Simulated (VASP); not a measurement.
# What spin-orbit coupling changes in SnSe, part 2 of 4

Aim: run bands, DOS and a relaxation of SnSe twice, without and with spin-orbit coupling. All runs use r2SCAN. Left out of this account: 1 further run (fields: a reference on another mesh). The start is a cell from a database of measured crystal structures.

VASP 6.6.1, plane waves and PAW; the level of theory is named at each step.

So far. Step 2 (Bands along the symmetry lines (r2SCAN)): There is no gap at this level: valence and conduction bands touch or overlap by little.

### Step 3. Band structure (r2SCAN + SOC)

This step: r2SCAN, spin-orbit coupling; plane waves and PAW (Sn_d, Se) (VASP 6.6.1).

Levels along the symmetry lines show where the bands peak and cross; KPOINTS_OPT computes them in the converged potential. Spin-orbit coupling needs spinors and the noncollinear program, where each band holds one electron.

Input file INCAR:

```
SYSTEM = SnSe
PREC = Accurate
ENCUT = 400
EDIFF = 1E-06
NELM = 100
ISMEAR = -1
SIGMA = 0.05
LREAL = .FALSE.
ALGO = Normal
METAGGA = R2SCAN
LASPH = .TRUE.
LNONCOLLINEAR = .TRUE.
MAGMOM = 0 0 0 0 0 0
NBANDS = 32
GGA_COMPAT = .FALSE.
LSORBIT = .TRUE.
LORBIT = 11
LWAVE = .FALSE.
LCHARG = .FALSE.
KPAR = 2
```

Input file POSCAR:

```
SnSe
1.0
    0.0000000000      3.0100000000      3.0100000000
    3.0100000000      0.0000000000      3.0100000000
    3.0100000000      3.0100000000      0.0000000000
Sn Se
1 1
Direct
    0.0000000000      0.0000000000      0.0000000000
    0.5000000000      0.5000000000      0.5000000000
```

Input file KPOINTS:

```
Automatic mesh
0
Gamma
6 6 6
0 0 0
```

Input file KPOINTS_OPT:

```
Line mode
16
Line-mode
Reciprocal
  0.00000000   0.00000000   0.00000000 GAMMA
  0.50000000   0.00000000   0.50000000 X

  0.50000000   0.00000000   0.50000000 X
  0.50000000   0.25000000   0.75000000 W

  0.50000000   0.25000000   0.75000000 W
  0.37500000   0.37500000   0.75000000 K

  0.37500000   0.37500000   0.75000000 K
  0.00000000   0.00000000   0.00000000 GAMMA

  0.00000000   0.00000000   0.00000000 GAMMA
  0.50000000   0.50000000   0.50000000 L

  0.50000000   0.50000000   0.50000000 L
  0.62500000   0.25000000   0.62500000 U

  0.62500000   0.25000000   0.62500000 U
  0.50000000   0.25000000   0.75000000 W

  0.50000000   0.25000000   0.75000000 W
  0.50000000   0.50000000   0.50000000 L

  0.50000000   0.50000000   0.50000000 L
  0.37500000   0.37500000   0.75000000 K

  0.62500000   0.25000000   0.62500000 U
  0.50000000   0.00000000   0.50000000 X
```

PAW data sets: Sn_d and Se (PBE family, release 64).

Command:

```sh
$ mpirun -np 2 vasp_ncl
```

What it wrote:

```text
[banner, memory and clock lines left out]
running    2 mpi-ranks, on    1 nodes
 distrk:  each k-point on    1 cores,    2 groups
 distr:  one band on    1 cores,    1 groups

 POSCAR found type information on POSCAR SnSe
 POSCAR found :  2 types and       2 ions
 [... a notice as in an earlier step ...]

 LDA part: xc-table for (None), standard interpolation
 POSCAR, INCAR and KPOINTS ok, starting setup
 FFT: planning ... GRIDC
 FFT: planning ... GRID_SOFT
 FFT: planning ... GRID
 WAVECAR not read
 entering main loop
       N       E                     dE             d eps       ncg     rms          rms(c)
DAV:   1     0.139416365312E+03    0.13942E+03   -0.80707E+03  1104   0.139E+03
DAV:   2    -0.194197771846E+02   -0.15884E+03   -0.15167E+03  1048   0.415E+02
DAV:   3    -0.424077629727E+02   -0.22988E+02   -0.22568E+02  1264   0.135E+02
DAV:   4    -0.433809272714E+02   -0.97316E+00   -0.97221E+00  1160   0.309E+01
DAV:   5    -0.434109079652E+02   -0.29981E-01   -0.29978E-01  1544   0.533E+00    0.365E+00
DAV:   6    -0.399401505083E+02    0.34708E+01   -0.96514E-01  1248   0.141E+01    0.254E+00
DAV:   7    -0.399413465378E+02   -0.11960E-02   -0.14542E-01  1184   0.253E+00    0.112E+00
DAV:   8    -0.399472642394E+02   -0.59177E-02   -0.77453E-03  1216   0.940E-01    0.601E-01
DAV:   9    -0.399488586469E+02   -0.15944E-02   -0.12574E-03  1160   0.377E-01    0.185E-01
DAV:  10    -0.399492532315E+02   -0.39458E-03   -0.37148E-04  1184   0.147E-01    0.755E-02
DAV:  11    -0.399492840928E+02   -0.30861E-04   -0.94967E-05  1264   0.125E-01    0.191E-02
DAV:  12    -0.399492961515E+02   -0.12059E-04   -0.21337E-05  1152   0.392E-02    0.962E-03
DAV:  13    -0.399492957362E+02    0.41525E-06   -0.76707E-06  1336   0.390E-02
   1 F= -.39949296E+02 E0= -.39949225E+02  d E =-.140841E-03  mag=    -0.0000    -0.0000    -0.0000
 Start KPOINTS_OPT (optional k-point list driver)
k-point batch [1-16\160]
       N       E                     dE             ncg
DAV:   1     0.269526143139E+03   -0.36187E+04     1128
DAV:   2    -0.234863593368E+04   -0.26182E+04     1040
DAV:   3    -0.273886411436E+04   -0.39023E+03     1232
DAV:   4    -0.275550384022E+04   -0.16640E+02     1208
DAV:   5    -0.275601594099E+04   -0.51210E+00     1528
DAV:   6    -0.275602445844E+04   -0.85175E-02     1304
DAV:   7    -0.275602472825E+04   -0.26980E-03     1544
DAV:   8    -0.275602473307E+04   -0.48169E-05     1152
DAV:   9    -0.275602473318E+04   -0.11953E-06      824
[...]
k-point batch [145-160\160]
       N       E                     dE             ncg
DAV:   1     0.813944746517E+02   -0.92083E+04     1104
DAV:   2    -0.249165619393E+04   -0.25731E+04     1032
DAV:   3    -0.284354033533E+04   -0.35188E+03     1272
DAV:   4    -0.285719956871E+04   -0.13659E+02     1184
DAV:   5    -0.285765335762E+04   -0.45379E+00     1584
DAV:   6    -0.285765872899E+04   -0.53714E-02     1280
DAV:   7    -0.285765909825E+04   -0.36926E-03     1600
DAV:   8    -0.285765910350E+04   -0.52547E-05     1104
DAV:   9    -0.285765910362E+04   -0.12039E-06      840
```

The job ended after 5.2 min (2 MPI ranks of Intel Xeon 6975P-C (Granite Rapids), shared host; peak memory 0.55 GiB; 10 min of CPU time).

OUTCAR, selected parts (step 3):

```text
The static configuration has the point symmetry O_h .

 Found     16 irreducible k-points:

   k-points           NKPTS =     16   k-points in BZ     NKDIM =     16   number of bands    NBANDS=     32

   NELECT =      20.0000    total number of electrons

 E-fermi :   5.9062

 k-point     1 :       0.0000    0.0000    0.0000
  band No.  band energies     occupation
    ...
     16       2.7648      1.00000
     17       3.1914      1.00000
     18       3.1914      1.00000
     19       3.1914      1.00000
     20       3.1914      1.00000
     21       9.5390      0.00000
     22       9.5390      0.00000
     23      10.3085      0.00000
     24      10.3085      0.00000
     25      10.3085      0.00000
    ...

 k-point     2 :       0.1667    0.0000    0.0000
  band No.  band energies     occupation
    ...
     16       2.9243      1.00000
     17       3.2283      1.00000
     18       3.2283      1.00000
     19       3.9593      1.00000
     20       3.9593      1.00000
     21       8.4277      0.00000
     22       8.4277      0.00000
     23       8.9605      0.00000
     24       8.9605      0.00000
     25       9.0740      0.00000
    ...

  Total       -0.1733734     -0.1733734     -0.1733734     -0.0000000     -0.0000000      0.0000000
  in kB       -5.0928827     -5.0928827     -5.0928827     -0.0000000     -0.0000000      0.0000000
  external PRESSURE =      -5.0928827 kB  Pullay stress =       0.0000000 kB

 POSITION                                       TOTAL-FORCE (eV/Angst)
 -----------------------------------------------------------------------------------
      0.00000      0.00000      0.00000        -0.000000     -0.000000     -0.000000
      3.01000      3.01000      3.01000         0.000000      0.000000      0.000000
 -----------------------------------------------------------------------------------
    total drift:                               -0.000000      0.000000      0.000000

  FREE ENERGIE OF THE ION-ELECTRON SYSTEM (eV)
  ---------------------------------------------------
  free  energy   TOTEN  =       -39.9492957362 eV

  energy  without entropy=      -39.9491548948  energy(sigma->0) =      -39.94922532

 Spin-Orbit-Coupling matrix elements
 Ion:    1  E_soc:     -0.0839214
 Ion:    2  E_soc:     -0.0395080

 total charge
# of ion       s       p       d       tot
------------------------------------------
    1        1.361   0.684   9.986  12.031
    2        1.477   2.337   0.027   3.841
--------------------------------------------------
tot          2.838   3.021  10.013  15.872

 magnetization (x)
# of ion       s       p       d       tot
------------------------------------------
    1        0.000   0.000   0.000   0.000
    2       -0.000   0.000   0.000  -0.000
--------------------------------------------------
tot          0.000   0.000   0.000   0.000

 magnetization (y)
# of ion       s       p       d       tot
------------------------------------------
    1       -0.000  -0.000  -0.000  -0.000
    2       -0.000   0.000  -0.000  -0.000
--------------------------------------------------
tot         -0.000   0.000  -0.000  -0.000

 magnetization (z)
# of ion       s       p       d       tot
------------------------------------------
    1        0.000   0.000   0.000   0.000
    2        0.000   0.000  -0.000   0.000
--------------------------------------------------
tot          0.000   0.000   0.000   0.000

[... 7 parts as in an earlier step ...]

[... 5 further parts left out ...]
```

This step gave:

| Item | Value |
| --- | --- |
| bands | 32 |
| free energy (TOTEN) | -39.95 eV |
| energy at zero smearing | -39.95 eV |
| Fermi energy | 5.906 eV |
| pressure | -0.5093 GPa |
| metallic | no |
| least gap on mesh and path | 0.2189 eV |
| least direct gap on mesh and path | 0.2694 eV |
| valence top at k | 0.5, 0.4833, 0.5167 |
| conduction bottom at k | 0.5167, 0.4667, 0.5167 |
| least direct gap at k | 0.5167, 0.4667, 0.5167 |

On-site spin-orbit energy by atom:

| atom | on-site spin-orbit energy (eV) |
| --- | --- |
| Sn1 | -0.0839 |
| Se2 | -0.0395 |

The electronic bands at the labelled points (eV, zero at the valence-band top; v1 is the highest filled band, c1 the lowest empty one):

| point | v4 | v3 | v2 | v1 | c1 | c2 | c3 | c4 |
| --- | --- | --- | --- | --- | --- | --- | --- | --- |
| Γ | -2.51 | -2.51 | -2.51 | -2.51 | 3.84 | 3.84 | 4.61 | 4.61 |
| 0.53 of the way | -3.39 | -3.39 | -2.30 | -2.30 | 2.37 | 2.37 | 3.94 | 3.94 |
| X | -4.24 | -4.24 | -3.98 | -3.98 | 3.12 | 3.12 | 5.17 | 5.17 |
| 0.53 of the way | -4.52 | -4.52 | -2.66 | -2.66 | 3.31 | 3.31 | 3.81 | 3.81 |
| W | -5.16 | -5.16 | -1.12 | -1.12 | 1.42 | 1.42 | 4.85 | 4.85 |
| 0.53 of the way | -4.42 | -4.42 | -1.89 | -1.89 | 2.22 | 2.22 | 4.22 | 4.22 |
| K | -3.63 | -3.63 | -2.77 | -2.77 | 3.20 | 3.20 | 3.65 | 3.65 |
| 0.53 of the way | -2.24 | -2.24 | -0.52 | -0.52 | 1.06 | 1.06 | 1.73 | 1.73 |
| Γ | -2.51 | -2.51 | -2.51 | -2.51 | 3.84 | 3.84 | 4.61 | 4.61 |
| 0.53 of the way | -2.41 | -2.41 | -1.07 | -1.07 | 1.79 | 1.79 | 2.24 | 2.24 |
| L | -2.26 | -2.26 | -0.05 | -0.05 | 0.46 | 0.46 | 0.99 | 0.99 |
| 0.53 of the way | -2.99 | -2.99 | -1.59 | -1.59 | 1.72 | 1.72 | 2.22 | 2.22 |
| U | -3.63 | -3.63 | -2.77 | -2.77 | 3.20 | 3.20 | 3.65 | 3.65 |
| 0.47 of the way | -4.42 | -4.42 | -1.89 | -1.89 | 2.22 | 2.22 | 4.22 | 4.22 |
| W | -5.16 | -5.16 | -1.12 | -1.12 | 1.42 | 1.42 | 4.85 | 4.85 |
| 0.53 of the way | -3.46 | -3.46 | -1.04 | -1.04 | 0.92 | 0.92 | 2.88 | 2.88 |
| L | -2.26 | -2.26 | -0.05 | -0.05 | 0.46 | 0.46 | 0.99 | 0.99 |
| 0.47 of the way | -2.88 | -2.88 | -1.37 | -1.37 | 1.44 | 1.44 | 2.00 | 2.00 |
| K | -3.63 | -3.63 | -2.77 | -2.77 | 3.20 | 3.20 | 3.65 | 3.65 |
| jump to U | -3.63 | -3.63 | -2.77 | -2.77 | 3.20 | 3.20 | 3.65 | 3.65 |
| 0.53 of the way | -4.04 | -4.04 | -3.66 | -3.66 | 3.37 | 3.37 | 4.74 | 4.74 |
| X | -4.24 | -4.24 | -3.98 | -3.98 | 3.12 | 3.12 | 5.17 | 5.17 |

Of the projections kept (Sn, Se), the largest for each band there; the rest of the weight can lie on other orbitals:

| point | v4 | v3 | v2 | v1 | c1 | c2 | c3 | c4 |
| --- | --- | --- | --- | --- | --- | --- | --- | --- |
| Γ | Se 0.83 | Se 0.83 | Se 0.83 | Se 0.83 | Sn 0.83 | Sn 0.83 | Sn 0.84 | Sn 0.84 |
| X | Se 0.71 | Se 0.71 | Se 0.71 | Se 0.71 | Sn 0.62 | Sn 0.62 | Sn 0.62 | Sn 0.62 |
| W | Se 0.64 | Se 0.64 | Se 0.73 | Se 0.73 | Sn 0.87 | Sn 0.87 | Se 0.67 | Se 0.67 |
| K | Se 0.74 | Se 0.74 | Sn 0.52 | Sn 0.52 | Sn 0.51 | Sn 0.51 | Sn 0.64 | Sn 0.64 |
| Γ | Se 0.83 | Se 0.83 | Se 0.83 | Se 0.83 | Sn 0.83 | Sn 0.83 | Sn 0.84 | Sn 0.84 |
| L | Se 0.93 | Se 0.93 | Sn 0.73 | Sn 0.73 | Se 0.52 | Se 0.52 | Sn 0.91 | Sn 0.91 |

The gap is 0.22 eV, indirect. Without the coupling there was no gap. The run took 4.9 times the core time, with 32 spinor bands against 22.

The path shows an indirect gap of 0.22 eV (valence top between W and L, conduction bottom between L and U). The least direct gap is 0.27 eV.

### Step 4. Total and projected DOS (r2SCAN)

This step: r2SCAN; plane waves and PAW (Sn_d, Se) (VASP 6.6.1).

Here the states are counted by energy and projected on the atoms.

Input file INCAR:

```
SYSTEM = SnSe
PREC = Accurate
ENCUT = 400
EDIFF = 1E-06
NELM = 100
ISMEAR = -5
SIGMA = 0.05
LREAL = .FALSE.
ALGO = Normal
METAGGA = R2SCAN
LASPH = .TRUE.
NBANDS = 22
LORBIT = 11
LWAVE = .FALSE.
LCHARG = .FALSE.
KPAR = 2
NEDOS = 2001
```

POSCAR is that of step 3.

KPOINTS is that of step 3.

Command:

```sh
$ mpirun -np 2 vasp_std
```

What it wrote:

```text
[... set-up lines as in an earlier step ...]
 entering main loop
       N       E                     dE             d eps       ncg     rms          rms(c)
DAV:   1     0.105236196819E+03    0.10524E+03   -0.80562E+03   770   0.979E+02
DAV:   2    -0.288035845405E+02   -0.13404E+03   -0.12723E+03   778   0.300E+02
DAV:   3    -0.429804028277E+02   -0.14177E+02   -0.14096E+02   838   0.786E+01
DAV:   4    -0.433413658611E+02   -0.36096E+00   -0.36084E+00   830   0.134E+01
DAV:   5    -0.433519970456E+02   -0.10631E-01   -0.10631E-01   974   0.228E+00    0.363E+00
DAV:   6    -0.398796010767E+02    0.34724E+01   -0.79244E-01   806   0.102E+01    0.249E+00
DAV:   7    -0.398809486905E+02   -0.13476E-02   -0.13152E-01   812   0.191E+00    0.105E+00
DAV:   8    -0.398868033139E+02   -0.58546E-02   -0.75824E-03   870   0.703E-01    0.426E-01
DAV:   9    -0.398884664394E+02   -0.16631E-02   -0.21957E-03   788   0.344E-01    0.112E-01
DAV:  10    -0.398884652416E+02    0.11977E-05   -0.14185E-04  1004   0.127E-01    0.425E-02
DAV:  11    -0.398885077654E+02   -0.42524E-04   -0.89437E-05   826   0.668E-02    0.230E-02
DAV:  12    -0.398885033457E+02    0.44197E-05   -0.29244E-05   952   0.606E-02    0.489E-03
DAV:  13    -0.398885029765E+02    0.36923E-06   -0.79092E-07   574   0.834E-03
   1 F= -.39888503E+02 E0= -.39888503E+02  d E =0.000000E+00
```

It took 13 s on 2 MPI ranks; peak memory 0.3 GiB; 25 s of CPU time.

From OUTCAR (step 4):

```text
The static configuration has the point symmetry O_h .

 Found     16 irreducible k-points:

   NELECT =      20.0000    total number of electrons

 E-fermi :   5.7177

 k-point     1 :       0.0000    0.0000    0.0000
  band No.  band energies     occupation
    ...
      6      -9.0328      2.00000
      7       0.4433      2.00000
      8       3.0555      2.00000
      9       3.0555      2.00000
     10       3.0555      2.00000
     11      10.0590      0.00000
     12      10.0591      0.00000
     13      10.0591      0.00000
     14      11.7447      0.00000
     15      11.7447      0.00000
    ...

 k-point     2 :       0.1667    0.0000    0.0000
  band No.  band energies     occupation
    ...
      6      -8.8343      2.00000
      7      -0.6386      2.00000
      8       3.0977      2.00000
      9       3.0977      2.00000
     10       3.9326      2.00000
     11       8.7362      0.00000
     12       8.8766      0.00000
     13       8.8767      0.00000
     14      11.7689      0.00000
     15      12.3908      0.00000
    ...

  Total       -0.1592912     -0.1592912     -0.1592912      0.0000000      0.0000000      0.0000000
  in kB       -4.6792137     -4.6792137     -4.6792137      0.0000000      0.0000000      0.0000000
  external PRESSURE =      -4.6792137 kB  Pullay stress =       0.0000000 kB

 POSITION                                       TOTAL-FORCE (eV/Angst)
 -----------------------------------------------------------------------------------
      0.00000      0.00000      0.00000        -0.000000      0.000000     -0.000000
      3.01000      3.01000      3.01000         0.000000     -0.000000      0.000000
 -----------------------------------------------------------------------------------
    total drift:                               -0.000000      0.000000      0.000000

  FREE ENERGIE OF THE ION-ELECTRON SYSTEM (eV)
  ---------------------------------------------------
  free  energy   TOTEN  =       -39.8885029765 eV

  energy  without entropy=      -39.8885029765  energy(sigma->0) =      -39.88850298

[... 9 parts as in an earlier step ...]

[... 5 further parts left out ...]
```

This mesh shows a gap, but another run on the same cell finds none, so it misses the points where the bands meet.

Numbers from this step:

| Property | Result |
| --- | --- |
| bands | 22 |
| free energy (TOTEN) | -39.89 eV |
| Fermi energy | 5.718 eV |
| pressure | -0.4679 GPa |

The density of states has structure finer than the step of the table below, so its rows give means over 1 eV, whole bins alone (the curve runs from -12.0 to 8.30 eV). Peaks (eV: height): total -7.8: 2.09, -3.8: 2.11, -2.6: 2.10, 4.1: 2.47; Se p -3.2: 0.822, -2.6: 0.933, -1.3: 0.536, 4.1: 0.539; Sn p -3.8: 0.260, -1.3: 0.159, 1.6: 0.732, 3.8: 0.733; Sn s -7.8: 0.998, -1.3: 0.299; Se s -7.3: 0.0874, -1.3: 0.0288, 1.4: 0.0987.

States under -12.0 eV and over 8.3 eV are left out. The density of states by energy, zero at the valence-band top; means over each step; values in states/eV/cell:

| energy (eV) | total | Se p | Sn p | Sn s | Se s | Sn d |
| --- | --- | --- | --- | --- | --- | --- |
| -10 | 0 | 0 | 0 | 0 | 0 | 0 |
| -9 | 0.00158 | 1.8e-4 | 5.8e-6 | 7.1e-4 | 2.7e-5 | 2.9e-6 |
| -8 | 1.17 | 0.121 | 0.00696 | 0.551 | 0.0306 | 0.00238 |
| -7 | 0.762 | 0.0692 | 0.00599 | 0.365 | 0.0489 | 0.00144 |
| -6 | 0.0939 | 0.0132 | 0.00524 | 0.0298 | 0.0102 | 9.2e-5 |
| -5 | 0.685 | 0.207 | 0.0991 | 0.00994 | 0.00208 | 0.00371 |
| -4 | 1.59 | 0.567 | 0.196 | 0.0222 | 0.00488 | 0.0151 |
| -3 | 1.87 | 0.782 | 0.161 | 0.0444 | 0.00622 | 0.0287 |
| -2 | 0.770 | 0.262 | 0.0701 | 0.111 | 0.00770 | 0.0104 |
| -1 | 1.02 | 0.303 | 0.108 | 0.180 | 0.0217 | 0.0128 |
| 0 | 0.0200 | 0.00355 | 0.00366 | 0.00296 | 9.2e-4 | 1.4e-4 |
| 1 | 0.666 | 0.0896 | 0.201 | 0.0294 | 0.0363 | 0.00454 |
| 2 | 1.50 | 0.153 | 0.555 | 0.0209 | 0.0426 | 0.0169 |
| 3 | 1.39 | 0.189 | 0.478 | 0.0161 | 0.0125 | 0.0264 |
| 4 | 1.79 | 0.376 | 0.532 | 0.0272 | 0.00747 | 0.0310 |
| 5 | 0.892 | 0.195 | 0.212 | 0.00644 | 0.00471 | 0.0290 |
| 6 | 0.867 | 0.0841 | 0.179 | 0.00599 | 0.00225 | 0.0605 |
| 7 | 1.03 | 0.0396 | 0.137 | 0.00453 | 0.00374 | 0.0984 |

(Continued in part 3 of 4.)

[Lines on the potential files, build, host, timing and source positions are cut from VASP's logs without a mark.]

[Logs are printed without paths, hosts, clocks, repeated set-up lines and the standing remarks that a program may print on its own settings, such as how far it seeks lower states.]

[Hosts, paths, dates, database ids (printed as entryN), source tags and the programs' standing remarks are cut or masked in the printed files.]

[A measured line is paired with the nearest computed mode of its activity, which favours agreement.]

[In band tables of VASP the shares of atoms and orbitals are scaled to a sum of 1 inside the atoms' spheres.]
